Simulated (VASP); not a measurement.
## What goes wrong when LaSe is relaxed with a bad input

Some relaxations of LaSe get a fault in the input on purpose. Which of them show, and how? The starting structure is a measured crystal structure from the Crystallography Open Database. The first relaxation on each setting starts from this cell expanded by 3 % in volume.

Calculated with VASP 6.6.1; Kohn-Sham DFT with plane waves and PAW; PBEsol.

### Step 1. Starting point

The structure is cubic, space group Fm-3m (No. 225). Conventional cell: a = 6.060 Å, b = 6.060 Å, c = 6.060 Å, α = 90.00°, β = 90.00°, γ = 90.00°. Nearest to La lie 6 Se at 3.03 Å. Nearest to Se lie 6 La at 3.03 Å. Farther neighbours and most contacts between anions are not listed.

### Step 2. Reference relaxation

This run starts from the cell of an earlier relaxation, which isn't shown; the restart sets up the plane waves anew.

INCAR reads:

```
SYSTEM = LaSe
PREC = Accurate
ENCUT = 450
EDIFF = 1E-06
NELM = 100
ISMEAR = 1
SIGMA = 0.15
LREAL = .FALSE.
ALGO = Normal
GGA = PS
NBANDS = 14
LORBIT = 11
LWAVE = .FALSE.
LCHARG = .FALSE.
KPAR = 2
IBRION = 2
NSW = 50
ISIF = 3
EDIFFG = -0.004
```

POSCAR reads:

```
LaSe
1.0
    0.0000000000      3.0093083129      3.0093083129
    3.0093083129      0.0000000000      3.0093083129
    3.0093083129      3.0093083129      0.0000000000
La Se
1 1
Direct
    0.0000000000      0.0000000000      0.0000000000
    0.5000000000      0.5000000000      0.5000000000
```

KPOINTS reads:

```
Automatic mesh
0
Gamma
12 12 12
0 0 0
```

PAW data sets: La and Se (PBE family, release 64).

Started as:

```console
$ mpirun -np 2 vasp_std
```

Log:

```text
[banner, memory and clock lines left out]
running    2 mpi-ranks, on    1 nodes
 distrk:  each k-point on    1 cores,    2 groups
 distr:  one band on    1 cores,    1 groups

 POSCAR found type information on POSCAR LaSe
 POSCAR found :  2 types and       2 ions
|                                                                             |
|               ----> ADVICE to this user running VASP <----                  |
|                                                                             |
|     You enforced a specific xc type in the INCAR file but a different       |
|     [... a line on the potential file left out ...]
|     I HOPE YOU KNOW WHAT YOU ARE DOING!                                     |
|                                                                             |

 LDA part: xc-table for (Slater+PW92), standard interpolation
 POSCAR, INCAR and KPOINTS ok, starting setup
 FFT: planning ... GRIDC
 FFT: planning ... GRID_SOFT
 FFT: planning ... GRID
 WAVECAR not read
 entering main loop
       N       E                     dE             d eps       ncg     rms          rms(c)
DAV:   1     0.140144397124E+03    0.14014E+03   -0.54621E+03  2016   0.135E+03
DAV:   2     0.201315273763E+01   -0.13813E+03   -0.13195E+03  2624   0.225E+02
DAV:   3    -0.123996676608E+02   -0.14413E+02   -0.13872E+02  2950   0.105E+02
DAV:   4    -0.133055202760E+02   -0.90585E+00   -0.74185E+00  3564   0.187E+01
DAV:   5    -0.133548456442E+02   -0.49325E-01   -0.49198E-01  3104   0.413E+00    0.348E+00
DAV:   6    -0.132724772850E+02    0.82368E-01   -0.13817E-01  2980   0.226E+00    0.219E+00
DAV:   7    -0.132544679059E+02    0.18009E-01   -0.93842E-02  3436   0.215E+00    0.614E-01
DAV:   8    -0.132556547793E+02   -0.11869E-02   -0.20221E-02  3228   0.899E-01    0.171E-01
DAV:   9    -0.132557171597E+02   -0.62380E-04   -0.18878E-03  3750   0.328E-01    0.124E-01
DAV:  10    -0.132562063952E+02   -0.48924E-03   -0.32951E-03  2860   0.526E-01    0.450E-02
DAV:  11    -0.132560859973E+02    0.12040E-03   -0.81768E-04  3532   0.328E-01    0.389E-02
DAV:  12    -0.132561457374E+02   -0.59740E-04   -0.23008E-04  3070   0.100E-01    0.222E-02
DAV:  13    -0.132561611651E+02   -0.15428E-04   -0.80348E-05  3732   0.535E-02    0.119E-02
DAV:  14    -0.132561617391E+02   -0.57395E-06   -0.16902E-05  3136   0.358E-02    0.421E-03
DAV:  15    -0.132561616443E+02    0.94779E-07   -0.11338E-06  2352   0.123E-02
   1 F= -.13256162E+02 E0= -.13256353E+02  d E =-.132562E+02
 curvature:   0.00 expect dE= 0.000E+00 dE for cont linesearch  0.000E+00
 trial: gam= 0.00000 g(F)=  0.960E-63 g(S)=  0.416E-05 ort = 0.000E+00 (trialstep = 0.100E+01)
 search vector abs. value=  0.416E-05
 reached required accuracy - stopping structural energy minimisation
```

It took 48 s on 2 MPI ranks of Intel Xeon Platinum 8488C (Sapphire Rapids), shared host; peak memory 0.42 GiB.

Lines that name or quote the potential files are left out of all logs, and their timing lines are given in words.

OUTCAR, selected parts (step 2):

```text
ion  position               nearest neighbor table
   1  0.000  0.000  0.000-   2 3.01   2 3.01   2 3.01   2 3.01   2 3.01   2 3.01
   2  0.500  0.500  0.500-   1 3.01   1 3.01   1 3.01   1 3.01   1 3.01   1 3.01

  LATTYP: Found a face centered cubic cell.
 ALAT       =     6.0186166258

 Subroutine GETGRP returns: Found 48 space group operations
 (whereof 48 operations were pure point group operations)

The static configuration has the point symmetry O_h .

 Found     72 irreducible k-points:

   k-points           NKPTS =     72   k-points in BZ     NKDIM =     72   number of bands    NBANDS=     14

   dimension x,y,z NGX =    30 NGY =   30 NGZ =   30
   dimension x,y,z NGXF=    60 NGYF=   60 NGZF=   60

   ENCUT  =  450.0 eV  33.07 Ry    5.75 a.u.   7.36  7.36  7.36*2*pi/ulx,y,z

   NELECT =      17.0000    total number of electrons

 k-points in reciprocal lattice and weights: Automatic mesh
   0.00000000  0.00000000  0.00000000       0.001
   0.08333333  0.00000000  0.00000000       0.005
   0.16666667  0.00000000  0.00000000       0.005
   0.25000000  0.00000000  0.00000000       0.005
   0.33333333  0.00000000  0.00000000       0.005
   0.41666667  0.00000000  0.00000000       0.005
   0.50000000  0.00000000  0.00000000       0.002
   0.08333333  0.08333333  0.00000000       0.003
   0.16666667  0.08333333  0.00000000       0.014
[...]
-0.33333333  0.50000000  0.16666667       0.007
  -0.25000000  0.50000000  0.25000000       0.003

 average (electrostatic) potential at core
       1 -96.3105       2 -50.9278

 E-fermi :   8.0681

 k-point     1 :       0.0000    0.0000    0.0000
  band No.  band energies     occupation
    ...
      4      -8.6698      2.00000
      5      -6.0885      2.00000
      6       5.1570      2.00000
      7       5.1570      2.00000
      8       5.1570      2.00000
      9       8.1544      0.18283
     10       8.1544      0.18283
     11       8.1544      0.18283
     12       9.0835     -0.00000
     13       9.0844     -0.00000
    ...

 k-point     2 :       0.0833    0.0000    0.0000
  band No.  band energies     occupation
    ...
      4      -8.6724      2.00000
      5      -5.9657      2.00000
      6       4.8566      2.00000
      7       4.9896      2.00000
      8       4.9896      2.00000
      9       8.1369      0.30745
     10       8.2549     -0.07079
     11       8.2549     -0.07079
     12       9.2645     -0.00000
     13       9.2645     -0.00000
    ...

 k-point     3 :       0.1667    0.0000    0.0000
  band No.  band energies     occupation
    ...
      4      -8.6796      2.00000
      5      -5.6639      2.00000
      6       4.1990      2.00000
      7       4.6078      2.00000
      8       4.6078      2.00000
      9       8.1407      0.27813
     10       8.5264     -0.00014
     11       8.5264     -0.00014
     12       9.5822     -0.00000
     13       9.5822     -0.00000
    ...

  Total       -0.0075854     -0.0075854     -0.0075854      0.0000000     -0.0000000      0.0000000
  in kB       -0.2229774     -0.2229774     -0.2229774      0.0000000     -0.0000000      0.0000000
  external PRESSURE =      -0.2229774 kB  Pullay stress =       0.0000000 kB

  energy-cutoff  :      450.00
  volume of cell :       54.50
      direct lattice vectors                 reciprocal lattice vectors
     0.000000000  3.009308313  3.009308313    -0.166151138  0.166151138  0.166151138
     3.009308313  0.000000000  3.009308313     0.166151138 -0.166151138  0.166151138
     3.009308313  3.009308313  0.000000000     0.166151138  0.166151138 -0.166151138

 POSITION                                       TOTAL-FORCE (eV/Angst)
 -----------------------------------------------------------------------------------
      0.00000      0.00000      0.00000        -0.000000     -0.000000     -0.000000
      3.00931      3.00931      3.00931         0.000000      0.000000      0.000000
 -----------------------------------------------------------------------------------
    total drift:                               -0.000000      0.000000      0.000000

  FREE ENERGIE OF THE ION-ELECTRON SYSTEM (eV)
  ---------------------------------------------------
  free  energy   TOTEN  =       -13.2561616443 eV

  energy  without entropy=      -13.2567344866  energy(sigma->0) =      -13.25635259

 reached required accuracy - stopping structural energy minimisation

 total charge
# of ion       s       p       d       f       tot
--------------------------------------------------
    1        2.020   5.628   0.752   0.174   8.574
    2        1.439   2.449   0.037   0.000   3.925
--------------------------------------------------
tot          3.459   8.077   0.789   0.174  12.499

[... 3 further parts left out ...]
```

CONTCAR:

```
LaSe
   1.00000000000000
     0.0000000000000000    3.0093083129000000    3.0093083129000000
     3.0093083129000000    0.0000000000000000    3.0093083129000000
     3.0093083129000000    3.0093083129000000    0.0000000000000000
  La              Se
     1     1
Direct
     0.0000000000000000    0.0000000000000000    0.0000000000000000
     0.5000000000000000    0.5000000000000000    0.5000000000000000
```

This run has no spin polarisation. Its electron count is odd, so without a moment it is a metal by construction. The PAW data sets were made with PBE, which is usual practice but a small mismatch for other functionals. The run keeps the 48 symmetry operations of its start, so it cannot find a distortion of lower symmetry.

The reference relaxation ends at 27.252 Å³ an atom.

### Step 3. Relaxation with too few ionic steps

A slip made on purpose: too few ionic steps. Against step 2 the input has NSW = 2 (also changed: NELM).

INCAR: that of step 2 with these lines changed.

```diff
@@ -4,3 +4,3 @@
 EDIFF = 1E-06
-NELM = 100
+NELM = 60
 ISMEAR = 1
@@ -16,3 +16,3 @@
 IBRION = 2
-NSW = 50
+NSW = 2
 ISIF = 3
```

POSCAR reads:

```
LaSe
1.0
    0.0000000000      3.0600019512      3.0600019512
    3.0600019512      0.0000000000      3.0600019512
    3.0600019512      3.0600019512      0.0000000000
La Se
1 1
Direct
    0.0000000000      0.0000000000      0.0000000000
    0.5000000000      0.5000000000      0.5000000000
```

KPOINTS is that of step 2.

Started as:

```console
$ mpirun -np 2 vasp_std
```

Log:

```text
[banner, memory and clock lines left out]
running    2 mpi-ranks, on    1 nodes
[...]
[... a notice as in an earlier step ...]

 LDA part: xc-table for (Slater+PW92), standard interpolation
 POSCAR, INCAR and KPOINTS ok, starting setup
[...]
entering main loop
       N       E                     dE             d eps       ncg     rms          rms(c)
DAV:   1     0.143336859662E+03    0.14334E+03   -0.54234E+03  2016   0.133E+03
DAV:   2     0.198154031629E+01   -0.14136E+03   -0.13510E+03  2680   0.224E+02
DAV:   3    -0.123329366175E+02   -0.14314E+02   -0.13962E+02  2850   0.104E+02
DAV:   4    -0.132818621199E+02   -0.94893E+00   -0.78246E+00  3704   0.186E+01
[...]
DAV:  13    -0.132244933678E+02   -0.12781E-04   -0.70559E-05  3820   0.562E-02    0.116E-02
DAV:  14    -0.132244943106E+02   -0.94276E-06   -0.15076E-05  3002   0.335E-02    0.327E-03
DAV:  15    -0.132244942392E+02    0.71327E-07   -0.72567E-07  2208   0.113E-02
   1 F= -.13224494E+02 E0= -.13224705E+02  d E =-.132245E+02
[...]
N       E                     dE             d eps       ncg     rms          rms(c)
DAV:   1    -0.139376642611E+02   -0.71317E+00   -0.21805E+01  2700   0.457E+01    0.446E+00
DAV:   2    -0.133877928539E+02    0.54987E+00   -0.14062E+00  3224   0.178E+01    0.193E+00
DAV:   3    -0.132308018015E+02    0.15699E+00   -0.83225E-01  3328   0.850E+00    0.763E-01
DAV:   4    -0.132317892460E+02   -0.98744E-03   -0.85309E-02  3458   0.339E+00    0.333E-01
[...]
DAV:   9    -0.132330972693E+02    0.33749E-05   -0.10880E-05  3372   0.282E-02    0.118E-02
DAV:  10    -0.132330988342E+02   -0.15649E-05   -0.11787E-05  2934   0.269E-02    0.308E-03
DAV:  11    -0.132330988018E+02    0.32414E-07   -0.82206E-07  2168   0.972E-03
   2 F= -.13233099E+02 E0= -.13233264E+02  d E =-.860456E-02
 trial-energy change:   -0.008605  1 .order   -0.004158   -0.113084    0.104768
 step:   0.5494(harm=  0.5191)  dis= 0.00000  next Energy=   -13.256296 (dE=-0.318E-01)
```

Elapsed: 85 s, on 2 MPI ranks; peak memory 0.43 GiB.

OUTCAR, selected parts (step 3):

```text
  Total        1.1581521      1.1581521      1.1581521      0.0000000     -0.0000000      0.0000000
  in kB       35.4954180     35.4954180     35.4954180      0.0000000     -0.0000000      0.0000000
  external PRESSURE =      35.4954180 kB  Pullay stress =       0.0000000 kB

 POSITION                                       TOTAL-FORCE (eV/Angst)
 -----------------------------------------------------------------------------------
      2.96773      2.96773      5.93546        -0.000000     -0.000000      0.000000
      2.96773      2.96773      2.96773         0.000000      0.000000     -0.000000
 -----------------------------------------------------------------------------------
    total drift:                                0.000000      0.000000      0.000000

  FREE ENERGIE OF THE ION-ELECTRON SYSTEM (eV)
  ---------------------------------------------------
  free  energy   TOTEN  =       -13.2330988018 eV

  energy  without entropy=      -13.2335933090  energy(sigma->0) =      -13.23326364

[... 1 part as in an earlier step ...]

[... 2 further parts left out ...]
[key lines of the parts left out:]
E-fermi :   8.4559
```

The relaxation used up its 2 ionic steps (NSW) before forces and stress met EDIFFG.

### Step 4. Relaxation with a functional's name that the tag doesn't take

A slip made on purpose: a functional's name that the tag doesn't take. Against step 2 the input has GGA = PBESOL (also changed: NELM).

INCAR: that of step 3 with these lines changed.

```diff
@@ -9,3 +9,3 @@
 ALGO = Normal
-GGA = PS
+GGA = PBESOL
 NBANDS = 14
@@ -16,3 +16,3 @@
 IBRION = 2
-NSW = 2
+NSW = 50
 ISIF = 3
```

POSCAR is that of step 3.

KPOINTS is that of step 3.

Started as:

```console
$ mpirun -np 2 vasp_std
```

Log:

```text
[banner, memory and clock lines left out]
running    2 mpi-ranks, on    1 nodes
[...]
|                                                                             |
|     EEEEEEE  RRRRRR   RRRRRR   OOOOOOO  RRRRRR      ###     ###     ###     |
|     E        R     R  R     R  O     O  R     R     ###     ###     ###     |
|     E        R     R  R     R  O     O  R     R     ###     ###     ###     |
|     EEEEE    RRRRRR   RRRRRR   O     O  RRRRRR       #       #       #      |
|     E        R   R    R   R    O     O  R   R                               |
|     E        R    R   R    R   O     O  R    R      ###     ###     ###     |
|     EEEEEEE  R     R  R     R  OOOOOOO  R     R     ###     ###     ###     |
|                                                                             |
|     Error: One of the selected functionals does not exist.                  |
|                                                                             |
|       ---->  I REFUSE TO CONTINUE WITH THIS SICK JOB ... BYE!!! <----       |
|                                                                             |

1
1
```

Elapsed: 2.8 s, on 2 MPI ranks.

VASP stopped with this message: “Error: One of the selected functionals does not exist”.

### Step 5. Relaxation with a cutoff far too low

A slip made on purpose: a cutoff far too low. Against step 2 the input has PREC = Normal and ENCUT = 120 (also changed: NELM).

INCAR: that of step 4 with these lines changed.

```diff
@@ -1,4 +1,4 @@
 SYSTEM = LaSe
-PREC = Accurate
-ENCUT = 450
+PREC = Normal
+ENCUT = 120
 EDIFF = 1E-06
@@ -9,3 +9,3 @@
 ALGO = Normal
-GGA = PBESOL
+GGA = PS
 NBANDS = 14
```

POSCAR is that of step 4.

KPOINTS is that of step 4.

Started as:

```console
$ mpirun -np 2 vasp_std
```

Log:

```text
[... set-up lines as in an earlier step ...]
 entering main loop
       N       E                     dE             d eps       ncg     rms          rms(c)
DAV:   1     0.437983467601E+02    0.43798E+02   -0.28965E+03  2124   0.333E+02
DAV:   2    -0.109230363961E+02   -0.54721E+02   -0.52733E+02  2652   0.127E+02
DAV:   3    -0.129587770134E+02   -0.20357E+01   -0.20224E+01  2882   0.261E+01
DAV:   4    -0.129918958578E+02   -0.33119E-01   -0.33091E-01  2744   0.339E+00
[...]
DAV:  10    -0.128295665499E+02    0.13711E-04   -0.27398E-05  2674   0.312E-02    0.105E-02
DAV:  11    -0.128295631450E+02    0.34049E-05   -0.35820E-06  2692   0.103E-02    0.451E-03
DAV:  12    -0.128295630322E+02    0.11284E-06   -0.43570E-07  2124   0.434E-03
   1 F= -.12829563E+02 E0= -.12829672E+02  d E =-.128296E+02
[...]
2 F= 0.24329667E+02 E0= 0.24329509E+02  d E =0.371592E+02
[...]
3 F= -.14219523E+02 E0= -.14219602E+02  d E =-.138996E+01
[...]
4 F= -.14383118E+02 E0= -.14383185E+02  d E =-.155355E+01
[...]
5 F= -.14411792E+02 E0= -.14411854E+02  d E =-.158223E+01
[...]
reached required accuracy - stopping structural energy minimisation
```

It took 12 s on 2 MPI ranks; peak memory 0.22 GiB.

(Continued in part 2 of 2.)

[Lines on the potential files, build, host, timing and source positions are cut from VASP's logs without a mark.]

[Logs are printed without paths, hosts, clocks, repeated set-up lines and the standing remarks that a program may print on its own settings, such as how far it seeks lower states.]

[Hosts, paths, dates, database ids (printed as entryN), source tags and the programs' standing remarks are cut or masked in the printed files.]
